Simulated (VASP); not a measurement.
# NiAgO2 (P6_3/mmc) in VASP: further runs

One crystal, NiAgO2, is run at these levels: RPBE+U, PBE+D3(BJ)+U; tasks: single point, optical spectrum.

Everything below comes from runs of VASP 6.6.1. Logs are shortened: lines on timing, memory, paths and dates and some standing lists are left out, and cuts for length are marked.

### Step 1. Starting point

The structure is hexagonal, space group P6_3/mmc (No. 194). The conventional cell has a = 2.999 Å, b = 2.999 Å, c = 12.315 Å, α = 90.00°, β = 90.00°, γ = 120.00°. Around Ag (site symmetry -6m2) lie 2 O at 2.07 Å. Ni (site symmetry -3m) is surrounded by 6 O at 2.00 Å. O (site symmetry 3m) is surrounded by 3 Ni at 2.00 Å and 1 Ag at 2.07 Å.

The cell is a database's computed one.

### Step 2. Single point, RPBE+U, collinear spin, ferromagnetic start (volume scaled by 1.15)

Input file run.py:

```python
from ase.calculators.vasp import Vasp
from ase.dft.bandgap import bandgap
from ase.spacegroup import crystal

atoms = crystal(
    ['Ag', 'Ni', 'O'],
    basis=[[0.3333333333, 0.6666666667, 0.25], [0.0, 0.0, 0.0], [0.3333333333, 0.6666666667, 0.081938]],
    spacegroup=194,
    setting=1,
    cellpar=[3.14219172, 3.14219172, 12.9024299, 90.0, 90.0, 120.0],
    primitive_cell=True,
)
atoms.set_initial_magnetic_moments([0.0, 0.0, 1.0, 1.0, 0.0, 0.0, 0.0, 0.0])
calc = Vasp(
    directory='calc',
    xc='rpbe',
    pp='PBE',
    setups='recommended',
    prec='Accurate',
    encut=520,
    ediff=1e-07,
    ismear=-5,
    sigma=0.05,
    lreal=False,
    lasph=True,
    nelm=150,
    algo='Fast',
    isif=2,
    lwave=False,
    lcharg=True,
    ispin=2,
    lorbit=11,
    lmaxmix=4,
    ldautype=2,
    ldauprint=1,
    lelf=True,
    lvhar=True,
    ldau_luj={'Ag': {'L': 2, 'U': 2, 'J': 0}, 'Ni': {'L': 2, 'U': 1, 'J': 0}},
    kpts=[10, 10, 3],
    gamma=True,
    nbands=47,
)
atoms.calc = calc

print('energy (eV):', atoms.get_potential_energy())
print('free energy (eV):', atoms.get_potential_energy(force_consistent=True))
print('forces (eV/A):')
print(atoms.get_forces())
print('stress (eV/A^3, Voigt):', atoms.get_stress())
print('Fermi level (eV):', calc.get_fermi_level())
print('moment (muB):', atoms.get_magnetic_moment())
print('site moments (muB):', atoms.get_magnetic_moments())
gap, top, bottom = bandgap(calc)
print('band gap (eV):', gap, 'from (spin, k, band)', top, 'to', bottom)
```

Potentials or basis: VASP PAW PBE potentials, release 64 (Ag, Ni, O).

Run with:

```console
python run.py
```

The program printed:

```text
energy (eV): -34.29648806
free energy (eV): -34.29648806
forces (eV/A):
[[-0.          0.         -0.        ]
 [ 0.         -0.         -0.        ]
 [ 0.          0.         -0.        ]
 [ 0.          0.         -0.        ]
 [ 0.         -0.         -0.85166742]
 [-0.         -0.         -0.85166742]
 [ 0.          0.          0.85166742]
 [ 0.          0.          0.85166742]]
stress (eV/A^3, Voigt): [ 0.07278437  0.07278437  0.08560021 -0.          0.          0.        ]
Fermi level (eV): 3.84468675
moment (muB): 1.9999992
site moments (muB): [-0.006 -0.006  1.011  1.011 -0.014 -0.014 -0.014 -0.014]
band gap (eV): 0.0 from (spin, k, band) (None, None, None) to (None, None, None)
```

OUTCAR:

```text
ENCUT = 520.000000
   EDIFF = 1.00e-07
   GGA = RP
   PREC = Accurate
   ISIF = 2
   ISMEAR = -5
   ISPIN = 2
   LORBIT = 11
   NELM = 150
   LASPH = .TRUE.
   LREAL = .FALSE.

 ion  position               nearest neighbor table
   1  0.333  0.667  0.250-   5 2.17   8 2.17
   2  0.667  0.333  0.750-   6 2.17   7 2.17
   3  0.000  0.000  0.000-   5 2.10   7 2.10   7 2.10   5 2.10   7 2.10   5 2.10
   4  0.000  0.000  0.500-   6 2.10   8 2.10   6 2.10   8 2.10   6 2.10   8 2.10
   5  0.333  0.667  0.082-   3 2.10   3 2.10   3 2.10   1 2.17
   6  0.667  0.333  0.582-   4 2.10   4 2.10   4 2.10   2 2.17
   7  0.667  0.333  0.918-   3 2.10   3 2.10   3 2.10   2 2.17
   8  0.333  0.667  0.418-   4 2.10   4 2.10   4 2.10   1 2.17

  LATTYP: Found a hexagonal cell.
 ALAT       =     3.1421917200
 C/A-ratio  =     4.1061879891

  Lattice vectors:

 A1 = (   3.1421917200,   0.0000000000,   0.0000000000)
 A2 = (  -1.5710958600,   2.7212178531,   0.0000000000)
 A3 = (   0.0000000000,   0.0000000000,  12.9024299000)

Analysis of symmetry for initial positions (statically):
=====================================================================
 Subroutine PRICEL returns:
 Original cell was already a primitive cell.

 Routine SETGRP: Setting up the symmetry group for a
 hexagonal supercell.

 Subroutine GETGRP returns: Found 24 space group operations
 (whereof 12 operations were pure point group operations)
 out of a pool of 24 trial point group operations.

[... 347 lines left out ...]
      5      -2.2692      1.00000
      6      -1.1740      1.00000
[... 2297 lines left out ...]
     44      14.8103      0.00000
     45      15.4328      0.00000

 [... further k-points ...]

 [bands above 45 left out]

------------------------ aborting loop because EDIFF is reached ----------------------------------------

  FORCE on cell =-STRESS in cart. coord.  units (eV):
  Direction    XX          YY          ZZ          XY          YZ          ZX
  --------------------------------------------------------------------------------------
  -------------------------------------------------------------------------------------
  Total       -8.0298129     -8.0298129     -9.4436989     -0.0000000      0.0000000     -0.0000000
  in kB     -116.6134140   -116.6134140   -137.1466528     -0.0000000      0.0000000     -0.0000000
  external PRESSURE =    -123.4578270 kB  Pullay stress =       0.0000000 kB

 VOLUME and BASIS-vectors are now :
 -----------------------------------------------------------------------------
  energy-cutoff  :      520.00
  volume of cell :      110.32
      direct lattice vectors                 reciprocal lattice vectors
     3.142191720  0.000000000  0.000000000     0.318249200  0.183741261  0.000000000
    -1.571095860  2.721217853  0.000000000     0.000000000  0.367482522  0.000000000
     0.000000000  0.000000000 12.902429900     0.000000000  0.000000000  0.077504781

 POSITION                                       TOTAL-FORCE (eV/Angst)
 -----------------------------------------------------------------------------------
     -0.00000      1.81415      3.22561        -0.000000      0.000000     -0.000000
      1.57110      0.90707      9.67682         0.000000     -0.000000     -0.000000
      0.00000      0.00000      0.00000         0.000000      0.000000     -0.000000
      0.00000      0.00000      6.45121         0.000000      0.000000     -0.000000
     -0.00000      1.81415      1.05720         0.000000     -0.000000     -0.851667
      1.57110      0.90707      7.50841        -0.000000     -0.000000     -0.851667
      1.57110      0.90707     11.84523         0.000000      0.000000      0.851667
     -0.00000      1.81415      5.39402         0.000000      0.000000      0.851667
 -----------------------------------------------------------------------------------
    total drift:                                0.000000     -0.000000      0.000000

  FREE ENERGIE OF THE ION-ELECTRON SYSTEM (eV)
  ---------------------------------------------------
  free  energy   TOTEN  =       -34.2964880595 eV

  energy  without entropy=      -34.2964880595  energy(sigma->0) =      -34.29648806

 total charge

# of ion       s       p       d       tot
------------------------------------------
    1        0.340   0.190   9.274   9.804
    2        0.340   0.190   9.274   9.804
    3        0.332   0.392   8.085   8.809
    4        0.332   0.392   8.085   8.809
    5        1.577   3.299   0.000   4.876
    6        1.577   3.299   0.000   4.876
    7        1.577   3.299   0.000   4.876
    8        1.577   3.299   0.000   4.876
--------------------------------------------------
tot          7.652  14.361  34.718  56.731

 magnetization (x)

# of ion       s       p       d       tot
------------------------------------------
    1        0.008   0.009  -0.024  -0.006
    2        0.008   0.009  -0.024  -0.006
    3        0.004   0.005   1.001   1.011
    4        0.004   0.005   1.001   1.011
    5        0.009  -0.023   0.000  -0.014
    6        0.009  -0.023   0.000  -0.014
    7        0.009  -0.023   0.000  -0.014
    8        0.009  -0.023   0.000  -0.014
--------------------------------------------------
tot          0.062  -0.063   1.955   1.953
```

INCAR:

```text
ENCUT = 520.000000
SIGMA = 0.050000
EDIFF = 1.00e-07
ALGO = Fast
GGA = RP
PREC = Accurate
ISIF = 2
ISMEAR = -5
ISPIN = 2
LDAUPRINT = 1
LDAUTYPE = 2
LMAXMIX = 4
LORBIT = 11
NBANDS = 47
NELM = 150
LASPH = .TRUE.
LCHARG = .TRUE.
LELF = .TRUE.
LVHAR = .TRUE.
LWAVE = .FALSE.
LREAL = .FALSE.
LDAU = .TRUE.
LDAUL = 2 2 -1
LDAUU = 2.000 1.000 0.000
LDAUJ = 0.000 0.000 0.000
MAGMOM = 2*0.0000 2*1.0000 4*0.0000
```

It took 4.7 min on 1 thread of AMD EPYC 9R45 (Zen 5), shared host; peak memory 0.38 GiB.

Results:

| Quantity | Value |
| --- | --- |
| Free energy | -34.2965 eV |
| Pressure | -12.3 GPa |
| Largest force | 0.852 eV/Å |
| Band gap on the k mesh | none (metal or under the smearing width) |
| Net moment | 2.00 μB per cell |
| Site moments | Ag -0.01; Ni +1.01; O -0.01 μB |
| Valence electrons inside the program's atomic spheres | Ag 9.80; Ni 8.81; O 4.88 |

Forces on the atoms (eV/Å):
```
Ag   0.000  0.000  0.000
Ag   0.000  0.000  0.000
Ni   0.000  0.000  0.000
Ni   0.000  0.000  0.000
O    0.000  0.000 -0.852
O    0.000  0.000 -0.852
O    0.000  0.000  0.852
O    0.000  0.000  0.852
```

Eigenvalues of the final occupation matrices:
```tsv
site	spin	trace	eigenvalues
site 1 d	1	4.64	0.88 0.94 0.94 0.94 0.94
site 1 d	2	4.66	0.89 0.94 0.94 0.95 0.95
site 2 d	1	4.64	0.88 0.94 0.94 0.94 0.94
site 2 d	2	4.66	0.89 0.94 0.94 0.95 0.95
site 3 d	1	4.55	0.83 0.83 0.96 0.96 0.96
site 3 d	2	3.55	0.33 0.33 0.96 0.96 0.96
site 4 d	1	4.55	0.83 0.83 0.96 0.96 0.96
site 4 d	2	3.55	0.33 0.33 0.96 0.96 0.96
```

Caveat: the PAW data sets were made with another functional, which shifts forces and pressure a little; tetrahedron occupations give inexact forces and stress in metals. The state reached can hang on the start; a lower one may exist.

### Step 3. Optical spectrum, PBE+D3(BJ)+U, collinear spin, antiferromagnetic start

Input file INCAR:

```
PREC     = Accurate       # precision mode
ENCUT    = 520            # plane-wave cutoff, eV
EDIFF    = 1E-6           # SCF threshold, eV
ISMEAR   = -1             # smearing method
SIGMA    = 0.05           # smearing width, eV
LREAL    = False          # projectors in reciprocal space
LASPH    = True           # aspherical terms in the spheres
NELM     = 120            # most SCF steps
ALGO     = Normal         # electronic algorithm
ISIF     = 2              # what is computed and relaxed
LWAVE    = False          # write WAVECAR
LCHARG   = False          # write CHGCAR
ISPIN    = 2              # spin polarisation
MAGMOM   = 0 0 1 -1 0 0 0 0 # initial moments
LORBIT   = 11             # projections on sites
LMAXMIX  = 4              # l up to which the mixer works
LDAU     = True           # DFT+U
LDAUTYPE = 2            
LDAUL    = 2 2 -1         # shell
LDAUU    = 6.2 7 0        # U, eV
LDAUJ    = 0.5 0.5 0    
LDAUPRINT= 1            
GGA      = PE             # functional
IVDW     = 12             # dispersion correction
LOPTICS  = True           # frequency-dependent dielectric function
NBANDS   = 71             # bands
NEDOS    = 1000           # points of the DOS
CSHIFT   = 0.1
```

Input file KPOINTS:

```
regular mesh
0
Gamma
  10 10 3
```

Input file POSCAR:

```
NiAgO2
1.0
    2.9991629743      0.0000000000      0.0000000000
   -1.4995814871      2.5973513258      0.0000000000
    0.0000000000      0.0000000000     12.3151270000
Ag Ni O
2 2 4
Direct
    0.3333333333      0.6666666667      0.2500000000
    0.6666666667      0.3333333333      0.7500000000
    0.0000000000      0.0000000000      0.0000000000
    0.0000000000      0.0000000000      0.5000000000
    0.3333333333      0.6666666667      0.0819380000
    0.6666666667      0.3333333333      0.5819380000
    0.6666666667      0.3333333333      0.9180620000
    0.3333333333      0.6666666667      0.4180620000
```

Potentials or basis: VASP PAW PBE potentials, release 64 (Ag, Ni_pv, O).

Run with:

```console
cat potpaw_PBE.64/Ag/POTCAR potpaw_PBE.64/Ni_pv/POTCAR potpaw_PBE.64/O/POTCAR > POTCAR
mpirun -np 1 vasp_std > vasp.out
```

OUTCAR:

```text
PREC = Accurate
   ENCUT = 520
   EDIFF = 1E-6
   ISMEAR = -1
   LREAL = False
   LASPH = True
   NELM = 120
   ISIF = 2
   ISPIN = 2
   LORBIT = 11
   GGA = PE
   IVDW = 12
 IVDW          = 12

 ion  position               nearest neighbor table
   1  0.333  0.667  0.250-   5 2.07   8 2.07
   2  0.667  0.333  0.750-   6 2.07   7 2.07
   3  0.000  0.000  0.000-   5 2.00   7 2.00   5 2.00   7 2.00   7 2.00   5 2.00
   4  0.000  0.000  0.500-   6 2.00   8 2.00   8 2.00   6 2.00   6 2.00   8 2.00
   5  0.333  0.667  0.082-   3 2.00   3 2.00   3 2.00   1 2.07
   6  0.667  0.333  0.582-   4 2.00   4 2.00   4 2.00   2 2.07
   7  0.667  0.333  0.918-   3 2.00   3 2.00   3 2.00   2 2.07
[... 3334 lines left out ...]
  --------------------------------------------------------------------------------------------------------------
     0.00000     4.73039     4.73039    14.08049     0.00000     0.00000     0.00000
     1.09326    -0.02008    -0.02008     8.93018    -0.00000    -0.00000     0.00000
     2.18651     2.42440     2.42440     1.97581     0.00000    -0.00000     0.00000
     3.27977     5.94541     5.94541     8.07060     0.00000    -0.00000     0.00000
     4.37303     4.09768     4.09768     2.60297     0.00000    -0.00000    -0.00000
     5.46628     0.62460     0.62460    -1.30019    -0.00000     0.00000    -0.00000
[... 92 lines left out ...]
   107.13918     0.96227     0.96227     0.96228    -0.00000    -0.00000     0.00000
   108.23244     0.96310     0.96310     0.96311    -0.00000    -0.00000     0.00000

 total charge

# of ion       s       p       d       tot
------------------------------------------
    1        0.371   0.250   9.436  10.057
    2        0.371   0.250   9.436  10.057
    3        0.247   6.237   7.847  14.331
    4        0.247   6.237   7.847  14.331
    5        1.569   3.375   0.000   4.944
    6        1.569   3.375   0.000   4.944
    7        1.569   3.375   0.000   4.944
    8        1.569   3.375   0.000   4.944
--------------------------------------------------
tot          7.513  26.473  34.565  68.551

 magnetization (x)

# of ion       s       p       d       tot
------------------------------------------
    1        0.000   0.000   0.000   0.000
    2        0.000   0.000   0.000   0.000
    3        0.011   0.012   1.469   1.493
    4       -0.011  -0.012  -1.469  -1.493
    5        0.008  -0.204   0.000  -0.196
    6       -0.008   0.204   0.000   0.196
    7        0.008  -0.204   0.000  -0.196
    8       -0.008   0.204   0.000   0.196
--------------------------------------------------
tot          0.000   0.000   0.000   0.000
```

Wall time 5.9 min (1 thread of AMD EPYC 9R45 (Zen 5), shared host); peak memory 0.76 GiB.

What came out:

- Free energy: -33.2341 eV
- Pressure: -3.9 GPa
- Largest force: 0.008 eV/Å
- Band gap on the k mesh: none (metal or under the smearing width)
- Net moment: 0.00 μB per cell
- Site moments: Ag +0.00; Ni +1.49, -1.49; O -0.20, +0.20 μB
- Valence electrons inside the program's atomic spheres: Ag 10.06; Ni 14.33; O 4.94
- Dispersion energy per atom: -0.262 eV

Forces in eV/Å, atoms in the order of the input:
```
Ag   0.000  0.000  0.000
Ag   0.000  0.000  0.000
Ni   0.000  0.000  0.000
Ni   0.000  0.000  0.000
O    0.000  0.000  0.008
O    0.000  0.000  0.008
O    0.000  0.000 -0.008
O    0.000  0.000 -0.008
```

Dielectric function (mean over the directions given):
| energy (eV) | real part | imaginary part |
| --- | --- | --- |
| 0.33 | 17.96 | 37.66 |
| 0.98 | 5.31 | 12.54 |
| 1.64 | 1.74 | 4.22 |
| 2.30 | 2.31 | 3.79 |
| 2.95 | 4.92 | 0.77 |
| 3.61 | 6.94 | 4.71 |
| 4.37 | 4.05 | 10.43 |
| 5.03 | -0.42 | 5.15 |
| 5.68 | -0.25 | 4.53 |
| 6.34 | -0.40 | 2.22 |
| 7.00 | 0.30 | 2.40 |
| 7.65 | 0.32 | 2.07 |
| 8.42 | 0.59 | 1.65 |
| 9.07 | 0.85 | 0.93 |
| 9.73 | 1.24 | 1.27 |
| 10.39 | 1.47 | 1.25 |
| 11.04 | 1.49 | 1.15 |
| 11.70 | 1.60 | 1.64 |
| 12.46 | 1.58 | 1.55 |
| 13.12 | 1.67 | 1.80 |
| 13.78 | 1.66 | 1.88 |
| 14.43 | 1.42 | 1.78 |
| 15.09 | 1.12 | 2.39 |
| 15.74 | 0.81 | 1.97 |
| 16.51 | 0.92 | 1.80 |
| 17.16 | 0.79 | 2.22 |
| 17.82 | 0.40 | 1.81 |
| 18.48 | 0.35 | 1.89 |
| 19.13 | 0.32 | 1.50 |
| 19.90 | 0.10 | 1.49 |

Eigenvalues of the final occupation matrices:
```csv
site,spin,trace,eigenvalues
site 1 d,1,4.74,0.91 0.95 0.95 0.96 0.96
site 1 d,2,4.74,0.91 0.95 0.95 0.96 0.96
site 2 d,1,4.74,0.91 0.95 0.95 0.96 0.96
site 2 d,2,4.74,0.91 0.95 0.95 0.96 0.96
site 3 d,1,4.67,0.90 0.90 0.96 0.96 0.96
site 3 d,2,3.20,0.16 0.16 0.96 0.96 0.96
site 4 d,1,3.20,0.16 0.16 0.96 0.96 0.96
site 4 d,2,4.67,0.90 0.90 0.96 0.96 0.96
```

Caveat: spectra need much finer meshes, so this one isn't converged; independent-particle spectra lack excitons; the intraband (Drude) part of a metal's response may be missing; pairwise dispersion overbinds metals, which lowers pressure and volume. The state reached can hang on the start; a lower one may exist.
